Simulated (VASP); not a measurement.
A run of VASP 6.6.1:

Contents of INCAR:

```
PREC = Accurate
ENCUT = 600
EDIFF = 1E-7
ISMEAR = -1
SIGMA = 0.05
LREAL = False
LASPH = True
NELM = 60
ALGO = Fast
ISIF = 3
LWAVE = False
LCHARG = False
GGA = PS
IBRION = 2
NSW = 60
EDIFFG = -0.01
```

File KPOINTS:

```
Automatic mesh
0
Gamma
  8 8 8
```

POSCAR

```
TiPd
1.0
    3.1800000000      0.0000000000      0.0000000000
    0.0000000000      3.1800000000      0.0000000000
    0.0000000000      0.0000000000      3.1800000000
Pd Ti
1 1
Direct
    0.0000000000      0.0000000000      0.0000000000
    0.5000000000      0.5000000000      0.5000000000
```

Potentials or basis: VASP PAW PBE potentials, release 64 (Pd, Ti_sv).

The run is started by

```sh
$ cat potpaw_PBE.64/Pd/POTCAR potpaw_PBE.64/Ti_sv/POTCAR > POTCAR
$ mpirun -np 1 vasp_std > vasp.out
```

Hardware: 1 thread of Intel(R) Xeon(R) Platinum 8259CL CPU @ 2.50GHz (Skylake/Cascade Lake) (shared host).

Estimate the wall time of this run.

Wall time 3.4 min on 1 thread of Intel(R) Xeon(R) Platinum 8259CL CPU @ 2.50GHz (Skylake/Cascade Lake), on a shared host, peak memory 0.18 GiB. Counts: scf iterations 117, k points 35, ion steps 4.
